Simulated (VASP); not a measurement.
# Band-edge properties of MgO (P-6m2), part 6 of 7

Wanted: where the band edges of MgO lie, how heavy the carriers are and how strain moves the gap. The start is a computed cell from the Materials Project.

VASP 6.6.1, plane waves and PAW; the level of theory is named at each step.

So far. Step 14 (Bands of the strained cell, strain along x 0.5 %): The run ends at a pressure of -4.94 GPa, with forces up to 4.8e-4 eV/Å. Step 16 (Bands of the strained cell): The run ends at a pressure of -3.75 GPa, with forces up to 2.3e-4 eV/Å.

**17. Strained cell, atoms relaxed**

Level of this step: PBEsol; plane waves and PAW (Mg, O) (VASP).

File INCAR:

```
SYSTEM = MgO
PREC = Accurate
ENCUT = 520
EDIFF = 1E-06
NELM = 100
ISMEAR = 0
SIGMA = 0.02
LREAL = .FALSE.
ALGO = Normal
GGA = PS
NBANDS = 10
LORBIT = 11
LWAVE = .FALSE.
LCHARG = .FALSE.
KPAR = 4
IBRION = 2
NSW = 30
ISIF = 2
EDIFFG = -0.003
```

File POSCAR:

```
MgO
1.0
    2.9380209520      0.0000000000      0.0000000000
   -1.4690104760      2.5571227849      0.0000000000
    0.0000000000      0.0000000000      2.6796800000
Mg O
1 1
Direct
    0.0000000000      0.0000000000      0.0000000000
    0.3333333330      0.6666666670      0.5000000000
```

File KPOINTS:

```
Automatic mesh
0
Gamma
10 10 10
0 0 0
```

PAW data sets: Mg and O (PBE family, release 64).

Started as:

```console
mpirun -np 4 vasp_std
```

What it wrote:

```text
[... set-up lines as in an earlier step ...]
 entering main loop
       N       E                     dE             d eps       ncg     rms          rms(c)
DAV:   1     0.128432984393E+02    0.12843E+02   -0.45449E+03  4280   0.701E+02
DAV:   2    -0.127947211142E+02   -0.25638E+02   -0.25017E+02  4190   0.136E+02
DAV:   3    -0.133777597592E+02   -0.58304E+00   -0.58256E+00  4446   0.189E+01
DAV:   4    -0.133791834806E+02   -0.14237E-02   -0.14237E-02  4140   0.106E+00
[...]
DAV:  10    -0.118135588972E+02    0.17763E-03   -0.79825E-04  3940   0.237E-01    0.143E-02
DAV:  11    -0.118135580508E+02    0.84637E-06   -0.11483E-05  4078   0.231E-02    0.610E-03
DAV:  12    -0.118135587728E+02   -0.72196E-06   -0.57843E-07  2202   0.683E-03
   1 F= -.11813559E+02 E0= -.11813559E+02  d E =-.118136E+02
[...]
reached required accuracy - stopping structural energy minimisation
```

The job ended after 3.4 s (4 MPI ranks of Intel Xeon 6975P-C (Granite Rapids), shared host; peak memory 0.65 GiB; 11 s of CPU time).

Parts of OUTCAR (step 17):

```text
  Total       -0.5830595     -0.7286419     -0.5468116      0.0000000      0.0000000      0.0000000
  in kB      -46.4017210    -57.9876224    -43.5169983      0.0000000      0.0000000      0.0000000
  external PRESSURE =     -49.3021139 kB  Pullay stress =       0.0000000 kB

 POSITION                                       TOTAL-FORCE (eV/Angst)
 -----------------------------------------------------------------------------------
      0.00000      0.00000      0.00000         0.000000     -0.000808      0.000000
     -0.00000      1.70475      1.33984         0.000000      0.000808      0.000000
 -----------------------------------------------------------------------------------
    total drift:                                0.000002      0.000486     -0.000000

  FREE ENERGIE OF THE ION-ELECTRON SYSTEM (eV)
  ---------------------------------------------------
  free  energy   TOTEN  =       -11.8135587728 eV

  energy  without entropy=      -11.8135587728  energy(sigma->0) =      -11.81355877

[... 2 parts as in an earlier step ...]

[... 2 further parts left out ...]
[key lines of the parts left out:]
E-fermi :   3.2458
```

**18. Bands of the strained cell**

Changes to INCAR since step 17:

```diff
@@ -10,3 +10,3 @@
 GGA = PS
-NBANDS = 10
+NBANDS = 16
 LORBIT = 11
@@ -15,5 +15,2 @@
 KPAR = 4
-IBRION = 2
-NSW = 30
 ISIF = 2
-EDIFFG = -0.003
```

POSCAR is that of step 17.

KPOINTS is that of step 17.

File KPOINTS_OPT:

```
Line mode
16
Line-mode
Reciprocal
  0.00000000   0.00000000   0.00000000 GAMMA
 -0.66501242   0.33250621   0.00000000 X

 -0.66501242   0.33250621   0.00000000 X
 -0.50000000   0.00000000   0.00000000 S

 -0.50000000   0.00000000   0.00000000 S
 -0.50000000   0.00000000   0.50000000 R

 -0.50000000   0.00000000   0.50000000 R
 -0.66501242   0.33250621   0.50000000 A

 -0.66501242   0.33250621   0.50000000 A
  0.00000000   0.00000000   0.50000000 Z

  0.00000000   0.00000000   0.50000000 Z
  0.00000000   0.00000000   0.00000000 GAMMA

  0.00000000   0.00000000   0.00000000 GAMMA
  0.00000000  -0.50000000   0.00000000 Y

  0.00000000  -0.50000000   0.00000000 Y
 -0.33498758  -0.33250621   0.00000000 X1

 -0.33498758  -0.33250621   0.00000000 X1
 -0.33498758  -0.33250621   0.50000000 A1

 -0.33498758  -0.33250621   0.50000000 A1
  0.00000000  -0.50000000   0.50000000 T

  0.00000000  -0.50000000   0.50000000 T
  0.00000000  -0.50000000   0.00000000 Y

  0.00000000   0.00000000   0.50000000 Z
  0.00000000  -0.50000000   0.50000000 T
```

Started as:

```console
mpirun -np 4 vasp_std
```

What it wrote:

```text
[... set-up lines as in an earlier step ...]
 entering main loop
       N       E                     dE             d eps       ncg     rms          rms(c)
DAV:   1     0.161146282286E+02    0.16115E+02   -0.41935E+03  6648   0.439E+02
DAV:   2    -0.127831066756E+02   -0.28898E+02   -0.28172E+02  8064   0.114E+02
DAV:   3    -0.133777792301E+02   -0.59467E+00   -0.59443E+00  7304   0.131E+01
DAV:   4    -0.133791839230E+02   -0.14047E-02   -0.14047E-02  8016   0.711E-01
[...]
DAV:  10    -0.118135580772E+02    0.21353E-03   -0.59646E-04  7360   0.150E-01    0.126E-02
DAV:  11    -0.118135580806E+02   -0.33687E-08   -0.16675E-05  7376   0.180E-02    0.333E-03
DAV:  12    -0.118135588463E+02   -0.76569E-06   -0.47046E-07  5392   0.407E-03
   1 F= -.11813559E+02 E0= -.11813559E+02  d E =-.588046E-16
 Start KPOINTS_OPT (optional k-point list driver)
k-point batch [1-186\192]
       N       E                     dE             ncg
DAV:   1     0.145735608632E+04   -0.56924E+05     6528
DAV:   2    -0.366674686099E+04   -0.51241E+04     8216
DAV:   3    -0.377470638206E+04   -0.10796E+03     7152
DAV:   4    -0.377495585635E+04   -0.24947E+00     7832
DAV:   5    -0.377495666521E+04   -0.80886E-03     7256
DAV:   6    -0.377495666837E+04   -0.31599E-05     7272
DAV:   7    -0.377495666844E+04   -0.68128E-07     5552
k-point batch [187-192\192]
       N       E                     dE             ncg
DAV:   1     0.580658369898E+05   -0.24327E+04      224
DAV:   2     0.579221461363E+05   -0.14369E+03      264
DAV:   3     0.579196480452E+05   -0.24981E+01      256
DAV:   4     0.579196423152E+05   -0.57299E-02      264
DAV:   5     0.579196422977E+05   -0.17532E-04      272
DAV:   6     0.579196422976E+05   -0.62617E-07      208
```

The job ended after 7.8 s (4 MPI ranks; peak memory 0.81 GiB; 27 s of CPU time).

Parts of OUTCAR (step 18):

```text
  Total       -0.5848708     -0.7304298     -0.5487422      0.0000000      0.0000000      0.0000000
  in kB      -46.5458659    -58.1299123    -43.6706409      0.0000000      0.0000000      0.0000000
  external PRESSURE =     -49.4488064 kB  Pullay stress =       0.0000000 kB

 POSITION                                       TOTAL-FORCE (eV/Angst)
 -----------------------------------------------------------------------------------
      0.00000      0.00000      0.00000        -0.000000     -0.000820      0.000000
     -0.00000      1.70475      1.33984         0.000000      0.000820      0.000000
 -----------------------------------------------------------------------------------
    total drift:                                0.000002      0.000504     -0.000000

  FREE ENERGIE OF THE ION-ELECTRON SYSTEM (eV)
  ---------------------------------------------------
  free  energy   TOTEN  =       -11.8135588463 eV

  energy  without entropy=      -11.8135588463  energy(sigma->0) =      -11.81355885

[... 2 parts as in an earlier step ...]

[... 1 further part left out ...]
[key lines of the parts left out:]
E-fermi :   3.2629
```

The run ends at a pressure of -4.94 GPa, with forces up to 8.2e-4 eV/Å.

**19. Strained cell, atoms relaxed**

Changes to INCAR since step 18:

```diff
@@ -10,3 +10,3 @@
 GGA = PS
-NBANDS = 16
+NBANDS = 10
 LORBIT = 11
@@ -15,2 +15,5 @@
 KPAR = 4
+IBRION = 2
+NSW = 30
 ISIF = 2
+EDIFFG = -0.003
```

File POSCAR:

```
MgO
1.0
    2.9380209520      0.0000000000      0.0000000000
   -1.4690104760      2.5444007810      0.0000000000
    0.0000000000      0.0000000000      2.6662816000
Mg O
1 1
Direct
    0.0000000000      0.0000000000      0.0000000000
    0.3333333330      0.6666666670      0.5000000000
```

KPOINTS is that of step 18.

Started as:

```console
mpirun -np 4 vasp_std
```

What it wrote:

```text
[... set-up lines as in an earlier step ...]
 entering main loop
       N       E                     dE             d eps       ncg     rms          rms(c)
DAV:   1     0.136043960941E+02    0.13604E+02   -0.45183E+03  1914   0.700E+02
DAV:   2    -0.127885327929E+02   -0.26393E+02   -0.25990E+02  1886   0.137E+02
DAV:   3    -0.133848852914E+02   -0.59635E+00   -0.59586E+00  2028   0.190E+01
DAV:   4    -0.133862541579E+02   -0.13689E-02   -0.13688E-02  1862   0.103E+00
[...]
DAV:  10    -0.118184826950E+02    0.17349E-03   -0.81296E-04  1776   0.237E-01    0.137E-02
DAV:  11    -0.118184824847E+02    0.21032E-06   -0.11564E-05  1830   0.236E-02    0.595E-03
DAV:  12    -0.118184834096E+02   -0.92493E-06   -0.55647E-07   996   0.666E-03
   1 F= -.11818483E+02 E0= -.11818483E+02  d E =-.118185E+02
[...]
reached required accuracy - stopping structural energy minimisation
```

Run time: 2.2 s. Hardware: 4 MPI ranks; peak memory 0.57 GiB; 6.2 s of CPU time.

OUTCAR, selected parts (step 19):

```text
  Total       -0.5502021     -0.5502021     -0.2310732     -0.0000000      0.0000000      0.0000000
  in kB      -44.2268911    -44.2268911    -18.5743518     -0.0000000      0.0000000      0.0000000
  external PRESSURE =     -35.6760447 kB  Pullay stress =       0.0000000 kB

 POSITION                                       TOTAL-FORCE (eV/Angst)
 -----------------------------------------------------------------------------------
      0.00000      0.00000      0.00000         0.000000     -0.000000      0.000000
     -0.00000      1.69627      1.33314        -0.000000      0.000000      0.000000
 -----------------------------------------------------------------------------------
    total drift:                                0.000002     -0.000001     -0.000000

  FREE ENERGIE OF THE ION-ELECTRON SYSTEM (eV)
  ---------------------------------------------------
  free  energy   TOTEN  =       -11.8184834096 eV

  energy  without entropy=      -11.8184834096  energy(sigma->0) =      -11.81848341

[... 2 parts as in an earlier step ...]

[... 2 further parts left out ...]
[key lines of the parts left out:]
E-fermi :   3.3632
```

**20. Bands of the strained cell**

Changes to INCAR since step 19:

```diff
@@ -10,3 +10,3 @@
 GGA = PS
-NBANDS = 10
+NBANDS = 16
 LORBIT = 11
@@ -15,5 +15,2 @@
 KPAR = 4
-IBRION = 2
-NSW = 30
 ISIF = 2
-EDIFFG = -0.003
```

POSCAR is that of step 19.

KPOINTS is that of step 19.

File KPOINTS_OPT:

```
Line mode
16
Line-mode
Reciprocal
  0.00000000   0.00000000   0.00000000 GAMMA
  0.50000000   0.00000000   0.00000000 M

  0.50000000   0.00000000   0.00000000 M
  0.33333333   0.33333333   0.00000000 K

  0.33333333   0.33333333   0.00000000 K
  0.00000000   0.00000000   0.00000000 GAMMA

  0.00000000   0.00000000   0.00000000 GAMMA
  0.00000000   0.00000000   0.50000000 A

  0.00000000   0.00000000   0.50000000 A
  0.50000000   0.00000000   0.50000000 L

  0.50000000   0.00000000   0.50000000 L
  0.33333333   0.33333333   0.50000000 H

  0.33333333   0.33333333   0.50000000 H
  0.00000000   0.00000000   0.50000000 A

  0.50000000   0.00000000   0.50000000 L
  0.50000000   0.00000000   0.00000000 M

  0.33333333   0.33333333   0.00000000 K
  0.33333333   0.33333333   0.50000000 H
```

Started as:

```console
mpirun -np 4 vasp_std
```

What it wrote:

```text
[... set-up lines as in an earlier step ...]
 entering main loop
       N       E                     dE             d eps       ncg     rms          rms(c)
DAV:   1     0.154445998454E+02    0.15445E+02   -0.41146E+03  2968   0.438E+02
DAV:   2    -0.128300090575E+02   -0.28275E+02   -0.27583E+02  3640   0.114E+02
DAV:   3    -0.133849925060E+02   -0.55498E+00   -0.55479E+00  3264   0.129E+01
DAV:   4    -0.133862550035E+02   -0.12625E-02   -0.12625E-02  3648   0.689E-01
[...]
DAV:  10    -0.118184819540E+02    0.19327E-03   -0.56566E-04  3240   0.146E-01    0.119E-02
DAV:  11    -0.118184825583E+02   -0.60427E-06   -0.15244E-05  3368   0.173E-02    0.321E-03
DAV:  12    -0.118184835043E+02   -0.94595E-06   -0.47735E-07  2288   0.411E-03
   1 F= -.11818484E+02 E0= -.11818484E+02  d E =-.213514E-20
 Start KPOINTS_OPT (optional k-point list driver)
k-point batch [1-84\144]
       N       E                     dE             ncg
DAV:   1     0.908038222311E+03   -0.18604E+05     2848
DAV:   2    -0.147324733308E+04   -0.23813E+04     3560
DAV:   3    -0.153059424880E+04   -0.57347E+02     3248
DAV:   4    -0.153072383134E+04   -0.12958E+00     3528
DAV:   5    -0.153072425136E+04   -0.42002E-03     3264
DAV:   6    -0.153072425307E+04   -0.17040E-05     3320
DAV:   7    -0.153072425309E+04   -0.24183E-07     2576
k-point batch [85-144\144]
       N       E                     dE             ncg
DAV:   1     0.863862904395E+04   -0.23482E+05     2104
DAV:   2     0.703071340558E+04   -0.16079E+04     2656
DAV:   3     0.699835919179E+04   -0.32354E+02     2360
DAV:   4     0.699827967782E+04   -0.79514E-01     2552
DAV:   5     0.699827943368E+04   -0.24414E-03     2408
DAV:   6     0.699827943277E+04   -0.90566E-06     2368
```

Elapsed: 4.6 s, on 4 MPI ranks; peak memory 0.66 GiB.

From OUTCAR (step 20):

```text
  Total       -0.5519791     -0.5519791     -0.2329634      0.0000000      0.0000000      0.0000000
  in kB      -44.3697327    -44.3697327    -18.7262983      0.0000000      0.0000000      0.0000000
  external PRESSURE =     -35.8219212 kB  Pullay stress =       0.0000000 kB

 POSITION                                       TOTAL-FORCE (eV/Angst)
 -----------------------------------------------------------------------------------
      0.00000      0.00000      0.00000         0.000000      0.000000      0.000000
     -0.00000      1.69627      1.33314        -0.000000      0.000000      0.000000
 -----------------------------------------------------------------------------------
    total drift:                                0.000002     -0.000001     -0.000000

  FREE ENERGIE OF THE ION-ELECTRON SYSTEM (eV)
  ---------------------------------------------------
  free  energy   TOTEN  =       -11.8184835043 eV

  energy  without entropy=      -11.8184835043  energy(sigma->0) =      -11.81848350

[... 2 parts as in an earlier step ...]

[... 1 further part left out ...]
[key lines of the parts left out:]
E-fermi :   3.3745
```

The electronic bands at the labelled points (eV, zero at the valence-band top; v1 is the highest filled band, c1 the lowest empty one):

```
          point     v3     v2     v1    c1     c2
              Γ  -0.67  -0.67  -0.40  2.93  11.70
0.53 of the way  -3.46  -1.09  -0.21  5.47  10.70
              M  -5.01  -1.39  -0.05  6.44  10.48
0.47 of the way  -4.73  -2.25  -0.03  7.33  10.54
              K  -3.80  -3.80   0.00  8.32  11.19
0.53 of the way  -3.34  -1.37  -0.21  5.67  10.73
              Γ  -0.67  -0.67  -0.40  2.93  11.70
0.53 of the way  -3.62  -0.39  -0.39  5.41  11.43
              A  -5.45  -0.15  -0.15  8.13   8.97
0.53 of the way  -4.63  -2.14  -0.57  7.17  10.48
              L  -3.81  -3.44  -0.89  5.70  11.24
0.47 of the way  -3.73  -3.24  -1.46  5.92  11.91
              H  -3.61  -2.57  -2.55  6.21  10.46
0.47 of the way  -4.41  -2.35  -0.95  6.89  11.25
              A  -5.45  -0.15  -0.15  8.13   8.97
      jump to L  -3.81  -3.44  -0.89  5.70  11.24
0.47 of the way  -4.24  -2.33  -1.12  6.80   9.93
              M  -5.01  -1.39  -0.05  6.44  10.48
      jump to K  -3.80  -3.80   0.00  8.32  11.19
0.53 of the way  -3.18  -3.17  -2.17  7.37  11.19
              H  -3.61  -2.57  -2.55  6.21  10.46
```

Of the projections kept (Mg, O), the largest for each band there; the rest of the weight can lie on other orbitals:

```
point      v3      v2      v1       c1       c2
    Γ  O 0.96  O 0.96  O 0.96  Mg 0.51  Mg 0.99
    M  O 0.79  O 0.94  O 0.98  Mg 0.65   O 0.61
    K  O 0.80  O 0.88  O 0.98   O 0.74   O 0.55
    Γ  O 0.96  O 0.96  O 0.96  Mg 0.51  Mg 0.99
    A  O 0.76  O 0.99  O 0.99  Mg 0.55   O 0.70
    L  O 0.88  O 0.89  O 0.97  Mg 0.97  Mg 0.78
```

The electronic bands as a text plot (rows in eV, shown from -5.5 to 8.6 only):

```
    8.4 |          ++             ++              ++       ++
    7.8 |         +              +  +            +           +
    7.2 |        +   +          +    +          +             +
    6.6 |     +++     +                        +      +++++    +
    6.0 |    +                 +      ++ ++++++     ++          +
    5.4 |   +          ++               +
    4.8 |  +                  +
    4.2 |                +   +
    3.7 | +                 +
    3.1 |+                ++
    2.5 |
    1.9 |
    1.3 |
    0.7 |
    0.1 |    **********          *                 *      *
   -0.5 |****          ********** ****           ***     * **
   -1.0 |* ****         *** *      *  ****     **   *****
   -1.6 | *    **     **            *     *   *  *       **  *
   -2.2 |        *   *   *   *       *     * *  *      *
   -2.8 |  *      *     *             *    *****      *       ***
   -3.4 |   *       *  *      *        *******      **      **  *
   -4.0 |    *     ** *               *****   **    * *    *
   -4.6 |     *  **  *         *     *          *      **
   -5.2 |      **               *****            ***     **
         Γ     M   K       Γ     A      L   H      A|L   M|K    H
```

The path shows an indirect gap of 2.93 eV (valence top at K, conduction bottom at Γ). The least direct gap is 3.33 eV.

**21. Strained cell, atoms relaxed**

Changes to INCAR since step 20:

```diff
@@ -10,3 +10,3 @@
 GGA = PS
-NBANDS = 16
+NBANDS = 10
 LORBIT = 11
@@ -15,2 +15,5 @@
 KPAR = 4
+IBRION = 2
+NSW = 30
 ISIF = 2
+EDIFFG = -0.003
```

Changes to POSCAR since step 20:

```diff
@@ -4,3 +4,3 @@
    -1.4690104760      2.5444007810      0.0000000000
-    0.0000000000      0.0000000000      2.6662816000
+    0.0000000000      0.0000000000      2.6930784000
 Mg O
```

KPOINTS is that of step 20.

Started as:

```console
mpirun -np 4 vasp_std
```

What it wrote:

```text
[... set-up lines as in an earlier step ...]
 entering main loop
       N       E                     dE             d eps       ncg     rms          rms(c)
DAV:   1     0.119121296173E+02    0.11912E+02   -0.45876E+03  1992   0.703E+02
DAV:   2    -0.128843463152E+02   -0.24796E+02   -0.24222E+02  1840   0.135E+02
DAV:   3    -0.133758211980E+02   -0.49147E+00   -0.49123E+00  2040   0.175E+01
DAV:   4    -0.133770089219E+02   -0.11877E-02   -0.11877E-02  1842   0.961E-01
[...]
DAV:  10    -0.118130576303E+02    0.15949E-03   -0.73074E-04  1782   0.229E-01    0.143E-02
DAV:  11    -0.118130567645E+02    0.86574E-06   -0.11079E-05  1806   0.223E-02    0.582E-03
DAV:  12    -0.118130575849E+02   -0.82035E-06   -0.58518E-07   976   0.677E-03
   1 F= -.11813058E+02 E0= -.11813058E+02  d E =-.118131E+02
[...]
reached required accuracy - stopping structural energy minimisation
```

It took 2.2 s on 4 MPI ranks; peak memory 0.57 GiB; 6.1 s of CPU time.

From OUTCAR (step 21):

```text
  Total       -0.5129805     -0.5129805     -0.8948844      0.0000000      0.0000000     -0.0000000
  in kB      -40.8246090    -40.8246090    -71.2177306      0.0000000      0.0000000     -0.0000000
  external PRESSURE =     -50.9556495 kB  Pullay stress =       0.0000000 kB

 POSITION                                       TOTAL-FORCE (eV/Angst)
 -----------------------------------------------------------------------------------
      0.00000      0.00000      0.00000         0.000000     -0.000000      0.000000
     -0.00000      1.69627      1.34654        -0.000000      0.000000      0.000000
 -----------------------------------------------------------------------------------
    total drift:                                0.000002     -0.000001     -0.000000

  FREE ENERGIE OF THE ION-ELECTRON SYSTEM (eV)
  ---------------------------------------------------
  free  energy   TOTEN  =       -11.8130575849 eV

  energy  without entropy=      -11.8130575849  energy(sigma->0) =      -11.81305758

[... 2 parts as in an earlier step ...]

[... 2 further parts left out ...]
[key lines of the parts left out:]
E-fermi :   3.1986
```

(Continued in part 7 of 7.)

[Lines on the potential files, build, host, timing and source positions are cut from VASP's logs without a mark.]

[Logs are printed without paths, hosts, clocks, repeated set-up lines and the standing remarks that a program may print on its own settings, such as how far it seeks lower states.]

[Hosts, paths, dates, database ids (printed as entryN), source tags and the programs' standing remarks are cut or masked in the printed files.]

[In band tables of VASP the shares of atoms and orbitals are scaled to a sum of 1 inside the atoms' spheres.]

[Gaps and slopes under strain along one axis are those of the sampled path and mesh points; where strain splits equal valleys, another of them can be the edge.]
